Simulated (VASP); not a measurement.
# YSe (Fm-3m) in VASP: relaxation of cell and atoms with PBE

Aim: the relaxation of cell and atoms of YSe with PBE.

All numbers are computed with VASP 6.6.1; they aren't measurements. Logs are shortened: lines on timing, memory, paths and dates and some standing lists are left out, and cuts for length are marked.

## (1) The cell of the first run

Symmetry: Fm-3m, No. 225, cubic system. Conventional cell: a = 5.770 Å, b = 5.770 Å, c = 5.770 Å, α = 90.00°, β = 90.00°, γ = 90.00°. Y (site symmetry m-3m) is surrounded by 6 Se at 2.88 Å. Se (site symmetry m-3m) is surrounded by 6 Y at 2.88 Å.

## (2) Relaxation of cell and atoms, PBE (cell and atoms relaxed tightly for response)

Input file INCAR:

```
SYSTEM = YSe
  PREC = Accurate
  ENCUT = 600
  EDIFF = 1E-6
  ISMEAR = -1
  SIGMA = 0.15
  LREAL = .FALSE.
  LASPH = .TRUE.
  NELM = 100
  ALGO = Normal
  ISIF = 3
  LWAVE = .FALSE.
  LCHARG = .FALSE.
  GGA = PE
  IBRION = 2
  NSW = 80
  EDIFFG = -0.001
```

Input file KPOINTS:

```
Automatic mesh
0
G
  12 12 12
  0 0 0
```

Input file POSCAR:

```
YSe
1.0
    0.0000000000      2.8847667258      2.8847667258
    2.8847667258      0.0000000000      2.8847667258
    2.8847667258      2.8847667258      0.0000000000
Y Se
1 1
Direct
    0.5000000000      0.5000000000      0.5000000000
    0.0000000000      0.0000000000      0.0000000000
```

Potentials or basis: VASP PAW PBE potentials, release 64 (Y_sv, Se).

Command:

```bash
cat potpaw_PBE.64/Y_sv/POTCAR potpaw_PBE.64/Se/POTCAR > POTCAR
mpirun -np 1 vasp_std > vasp.out
```

OUTCAR:

```text
SYSTEM = YSe
   PREC = Accurate
   ENCUT = 600
   EDIFF = 1E-6
   ISMEAR = -1
   LREAL = .FALSE.
   LASPH = .TRUE.
   NELM = 100
   ISIF = 3
   GGA = PE
   IBRION = 2
   NSW = 80
   EDIFFG = -0.001

 ion  position               nearest neighbor table
   1  0.500  0.500  0.500-   2 2.88   2 2.88   2 2.88   2 2.88   2 2.88   2 2.88
   2  0.000  0.000  0.000-   1 2.88   1 2.88   1 2.88   1 2.88   1 2.88   1 2.88

  LATTYP: Found a face centered cubic cell.
 ALAT       =     5.7695334516

  Lattice vectors:

 A1 = (   0.0000000000,   2.8847667258,   2.8847667258)
 A2 = (   2.8847667258,   0.0000000000,   2.8847667258)
 A3 = (   2.8847667258,   2.8847667258,   0.0000000000)

Analysis of symmetry for initial positions (statically):
=====================================================================
 Subroutine PRICEL returns:
 Original cell was already a primitive cell.

 Routine SETGRP: Setting up the symmetry group for a
 face centered cubic supercell.

 Subroutine GETGRP returns: Found 48 space group operations
 (whereof 48 operations were pure point group operations)
 out of a pool of 48 trial point group operations.

The static configuration has the point symmetry O_h .

Analysis of symmetry for dynamics (positions and initial velocities):
=====================================================================
 Subroutine PRICEL returns:
 Original cell was already a primitive cell.

 Routine SETGRP: Setting up the symmetry group for a
 face centered cubic supercell.

 Subroutine GETGRP returns: Found 48 space group operations
 (whereof 48 operations were pure point group operations)
 out of a pool of 48 trial point group operations.

The dynamic configuration has the point symmetry O_h .

 Subroutine INISYM returns: Found 48 space group operations
 (whereof 48 operations are pure point group operations),
 and found     1 'primitive' translations

----------------------------------------------------------------------------------------

                                     Primitive cell

  volume of cell :      48.0134

  direct lattice vectors                    reciprocal lattice vectors
     0.000000000  2.884766726  2.884766726    -0.173324240  0.173324240  0.173324240
     2.884766726  0.000000000  2.884766726     0.173324240 -0.173324240  0.173324240
     2.884766726  2.884766726  0.000000000     0.173324240  0.173324240 -0.173324240

  length of vectors
     4.079676228  4.079676228  4.079676228     0.300206390  0.300206390  0.300206390

  position of ions in fractional coordinates (direct lattice)
     0.500000000  0.500000000  0.500000000
     0.000000000  0.000000000  0.000000000

  ion indices of the primitive-cell ions
   primitive index   ion index
                 1           1
                 2           2

----------------------------------------------------------------------------------------

 KPOINTS: Automatic mesh

Automatic generation of k-mesh.
 Grid dimensions read from file:
 generate k-points for:   12   12   12

 Generating k-lattice:

  Cartesian coordinates                     Fractional coordinates (reciprocal lattice)
    -0.014443687  0.014443687  0.014443687     0.083333333  0.000000000  0.000000000
     0.014443687 -0.014443687  0.014443687     0.000000000  0.083333333  0.000000000
     0.014443687  0.014443687 -0.014443687     0.000000000  0.000000000  0.083333333

  Length of vectors
     0.025017199  0.025017199  0.025017199

  Shift w.r.t. Gamma in fractional coordinates (k-lattice)
     0.000000000  0.000000000  0.000000000

 Subroutine IBZKPT returns following result:
 ===========================================

 Found     72 irreducible k-points:

 Following reciprocal coordinates:
            Coordinates               Weight
  0.000000  0.000000  0.000000      1.000000
  0.083333  0.000000  0.000000      8.000000
  0.166667  0.000000  0.000000      8.000000
  0.250000  0.000000  0.000000      8.000000
  0.333333  0.000000  0.000000      8.000000
  0.416667  0.000000  0.000000      8.000000
[... 16 lines left out ...]
  0.500000  0.166667  0.000000     24.000000
 -0.416667  0.166667  0.000000     24.000000
 [... further k-points ...]
   k-points           NKPTS =     72   k-points in BZ     NKDIM =     72   number of bands    NBANDS=     12
   number of dos      NEDOS =    301   number of ions     NIONS =      2
   total plane-waves  NPLWV =  46656
   dimension x,y,z NGX =    36 NGY =   36 NGZ =   36
   dimension x,y,z NGXF=    72 NGYF=   72 NGZF=   72
   ions per type =               1   1
   NGX,Y,Z   is equivalent  to a cutoff of  14.67, 14.67, 14.67 a.u.
   NGXF,Y,Z  is equivalent  to a cutoff of  29.34, 29.34, 29.34 a.u.
 SYSTEM =  YSe
   PREC   = accura    normal or accurate (medium, high low for compatibility)
   ISTART =      0    job   : 0-new  1-cont  2-samecut
   ICHARG =      2    charge: 1-file 2-atom 10-const
   ISPIN  =      1    spin polarized calculation?
   LNONCOLLINEAR =      F non collinear calculations
   LSORBIT =      F    spin-orbit coupling
   LASPH  =      T    aspherical Exc in radial PAW
   ENCUT  =  600.0 eV  44.10 Ry    6.64 a.u.   8.15  8.15  8.15*2*pi/ulx,y,z
   NELM   =    100;   NELMIN=  2; NELMDL= -5     # of ELM steps
   EDIFF  = 0.1E-05   stopping-criterion for ELM
   LREAL  =      F    real-space projection
   EDIFFG = -.1E-02   stopping-criterion for IOM
   NSW    =     80    number of steps for IOM
   IBRION =      2    ionic relax: 0-MD 1-quasi-New 2-CG
   NFREE  =      1    steps in history (QN), initial steepest desc. (CG)
   ISIF   =      3    stress and relaxation
   ISYM   =      2    0-nonsym 1-usesym 2-fastsym
   POTIM  = 0.5000    time-step for ionic-motion
   TEBEG  =    0.0;   TEEND  =   0.0 temperature during run
   PSTRESS=    0.0 pullay stress
   NELECT =      17.0000    total number of electrons
   NUPDOWN=      -1.0000    fix difference up-down
   EMIN   =  10.00;   EMAX   =-10.00  energy-range for DOS
   EFERMI =   0.00;   METHOD = LEGACY
   ISMEAR =    -1;   SIGMA  =   0.15  broadening in eV -4-tet -1-fermi 0-gaus
   EFERMI_NEDOS =   21; number of points for ismear=-14 and -15
   IALGO  =     38    algorithm
   IMIX   =      4    mixing-type and parameters
     AMIX     =   0.40;   BMIX     =  1.00
     AMIX_MAG =   1.60;   BMIX_MAG =  1.00
  volume/ion in A,a.u.               =      24.01       162.01
  Fermi-wavevector in a.u.,A,eV,Ry     =   1.158165  2.188615 18.250123  1.341346
  Thomas-Fermi vector in A             =   2.294770
   LORBIT       =      0    0 simple, 1 ext, 2 COOP (PROOUT), +10 PAW based schemes
   GGA     = PE    functional components
   LHFCALC =     F    Hartree Fock is set to
   AEXX    =    0.0000 exact exchange contribution
   IVDW    =     0    specifies the selected vdW correction
   LEPSILON=     F    determine dielectric tensor
   LRPA    =     F    only Hartree local field effects (RPA)
 conjugate gradient relaxation of ions
 non-spin polarized calculation
  energy-cutoff  :      600.00
  volume of cell :       48.01
 maximum number of plane-waves:      1639
 NGX is ok and might be reduce to    36
   NGX = 17   NGY = 17   NGZ = 17

--------------------------------------- Ionic step        1  -------------------------------------------

 number of electron      16.9999999 magnetization

 Free energy of the ion-electron system (eV)
  ---------------------------------------------------
  ext. energy  EPLUGINS =         0.00000000
  ---------------------------------------------------
  free energy    TOTEN  =       -13.52750267 eV

  energy without entropy =      -13.45475804  energy(sigma->0) =      -13.49113036

------------------------ aborting loop because EDIFF is reached ----------------------------------------

  FORCE on cell =-STRESS in cart. coord.  units (eV):
  Direction    XX          YY          ZZ          XY          YZ          ZX
  --------------------------------------------------------------------------------------
  -------------------------------------------------------------------------------------
  Total        0.0559546      0.0559546      0.0559546      0.0000000     -0.0000000     -0.0000000
  in kB        1.8671712      1.8671712      1.8671712      0.0000000     -0.0000000     -0.0000000
  external PRESSURE =       1.8671712 kB  Pullay stress =       0.0000000 kB

 VOLUME and BASIS-vectors are now :
 -----------------------------------------------------------------------------
  energy-cutoff  :      600.00
  volume of cell :       48.01
      direct lattice vectors                 reciprocal lattice vectors
     0.000000000  2.884766726  2.884766726    -0.173324240  0.173324240  0.173324240
     2.884766726  0.000000000  2.884766726     0.173324240 -0.173324240  0.173324240
     2.884766726  2.884766726  0.000000000     0.173324240  0.173324240 -0.173324240
[... 37 lines left out ...]
 POSITION                                       TOTAL-FORCE (eV/Angst)
 -----------------------------------------------------------------------------------
      2.88866      2.88866      2.88866         0.000000     -0.000000      0.000000
      2.88866      2.88866      5.77732        -0.000000      0.000000     -0.000000
 -----------------------------------------------------------------------------------
    total drift:                                0.000000      0.000000      0.000000

  FREE ENERGIE OF THE ION-ELECTRON SYSTEM (eV)
  ---------------------------------------------------
  free  energy   TOTEN  =       -13.5275321203 eV

  energy  without entropy=      -13.4543638189  energy(sigma->0) =      -13.49094797

--------------------------------------- Ionic step        3  -------------------------------------------

 number of electron      16.9999999 magnetization

 Free energy of the ion-electron system (eV)
  ---------------------------------------------------
  ext. energy  EPLUGINS =         0.00000000
  ---------------------------------------------------
  free energy    TOTEN  =       -13.52756646 eV

  energy without entropy =      -13.45457182  energy(sigma->0) =      -13.49106914

 E-fermi :   5.8945     XC(G=0): -10.1210

 val. band max:        5.8896165194   @ k =   0.1667   0.0000   0.0000
 cond. band min:       6.0113593700   @ k =  -0.1667   0.2500   0.0833
 fundamental gap:      0.1217428505
 Fermi energy:         5.8945358774

 k-point     1 :       0.0000    0.0000    0.0000
  band No.  band energies     occupation
      1     -37.8468      2.00000
      2     -17.8066      2.00000
      3     -17.8066      2.00000
      4     -17.8066      2.00000
      5      -9.2126      2.00000
      6       2.8557      2.00000
      7       2.8557      2.00000
      8       2.8557      2.00000
      9       5.7040      1.56154
     10       5.7040      1.56154
     11       5.7040      1.56154
     12       6.4516      0.04762

 k-point     2 :       0.0833    0.0000    0.0000
  band No.  band energies     occupation
      1     -37.8458      2.00000
      2     -17.8247      2.00000
      3     -17.8077      2.00000
      4     -17.8077      2.00000
      5      -9.1520      2.00000
      6       2.3967      2.00000
      7       2.6497      2.00000
      8       2.6497      2.00000
      9       5.7840      1.35272
     10       5.8318      1.20612
     11       5.8318      1.20612
     12       6.7612      0.00617
[... 316 lines left out ...]
 k-point    24 :      -0.4167    0.1667    0.0000
  band No.  band energies     occupation
      1     -37.8310      2.00000
      2     -18.0324      2.00000
      3     -17.8632      2.00000
      4     -17.8314      2.00000
      5      -8.2872      2.00000
      6      -0.5300      2.00000
      7       1.0037      2.00000
      8       1.1450      2.00000
      9       7.0728      0.00078
     10       7.6847      0.00001
     11       7.9352      0.00000
     12       9.1515      0.00000

 [... further k-points ...]

------------------------ aborting loop because EDIFF is reached ----------------------------------------

  FORCE on cell =-STRESS in cart. coord.  units (eV):
  Direction    XX          YY          ZZ          XY          YZ          ZX
  --------------------------------------------------------------------------------------
  -------------------------------------------------------------------------------------
  Total        0.0005644      0.0005644      0.0005644     -0.0000000      0.0000000     -0.0000000
  in kB        0.0187899      0.0187899      0.0187899     -0.0000000      0.0000000     -0.0000000
  external PRESSURE =       0.0187899 kB  Pullay stress =       0.0000000 kB

 VOLUME and BASIS-vectors are now :
 -----------------------------------------------------------------------------
  energy-cutoff  :      600.00
  volume of cell :       48.13
      direct lattice vectors                 reciprocal lattice vectors
     0.000000000  2.887038198  2.887038198    -0.173187871  0.173187871  0.173187871
     2.887038198  0.000000000  2.887038198     0.173187871 -0.173187871  0.173187871
     2.887038198  2.887038198 -0.000000000     0.173187871  0.173187871 -0.173187871

 POSITION                                       TOTAL-FORCE (eV/Angst)
 -----------------------------------------------------------------------------------
      2.88704      2.88704      2.88704         0.000000      0.000000     -0.000000
      0.00000      0.00000     -0.00000        -0.000000     -0.000000      0.000000
 -----------------------------------------------------------------------------------
    total drift:                                0.000000      0.000000      0.000000

  FREE ENERGIE OF THE ION-ELECTRON SYSTEM (eV)
  ---------------------------------------------------
  free  energy   TOTEN  =       -13.5275664615 eV

  energy  without entropy=      -13.4545718169  energy(sigma->0) =      -13.49106914

 reached required accuracy - stopping structural energy minimisation
```

Wall time 1.7 min (1 thread of Intel Xeon Platinum 8488C (Sapphire Rapids), shared host); peak memory 0.28 GiB.

Results:

| Item | Value |
| --- | --- |
| Free energy | -13.5276 eV |
| Relaxed volume | 24.06 Å³/atom |
| Relaxed cell | a = 4.083 Å, b = 4.083 Å, c = 4.083 Å, α = 60.00°, β = 60.00°, γ = 60.00° |
| Space group after relaxing (to 0.05 Å) | Fm-3m (No. 225) |
| Energy gained by relaxing | 0.0 meV/atom |
| Ionic steps | 3 |
| Pressure after relaxing | 0.0 GPa |
| Band gap on the k mesh | none (metal or under the smearing width) |

Final structure:
```yaml
crystal:
  lattice:
    - [0.00000, 2.88704, 2.88704]
    - [2.88704, 0.00000, 2.88704]
    - [2.88704, 2.88704, 0.00000]
  atoms:
    - { symbol: Y, position: [0.50000, 0.50000, 0.50000] }
    - { symbol: Se, position: [0.00000, 0.00000, 0.00000] }
```

Levels at points of the mesh, in eV from the Fermi level:
| k point | band 6 | band 7 | band 8 | band 9 | band 10 | band 11 | band 12 |
| --- | --- | --- | --- | --- | --- | --- | --- |
| (0.00, 0.00, 0.00) | -3.04 | -3.04 | -3.04 | -0.19 | -0.19 | -0.19 | 0.56 |
| (0.50, 0.00, 0.00) | -6.78 | -4.83 | -4.83 | 1.68 | 2.22 | 2.22 | 2.29 |
| (0.50, 0.50, 0.00) | -5.45 | -3.89 | -3.89 | -2.08 | 1.62 | 2.36 | 3.07 |
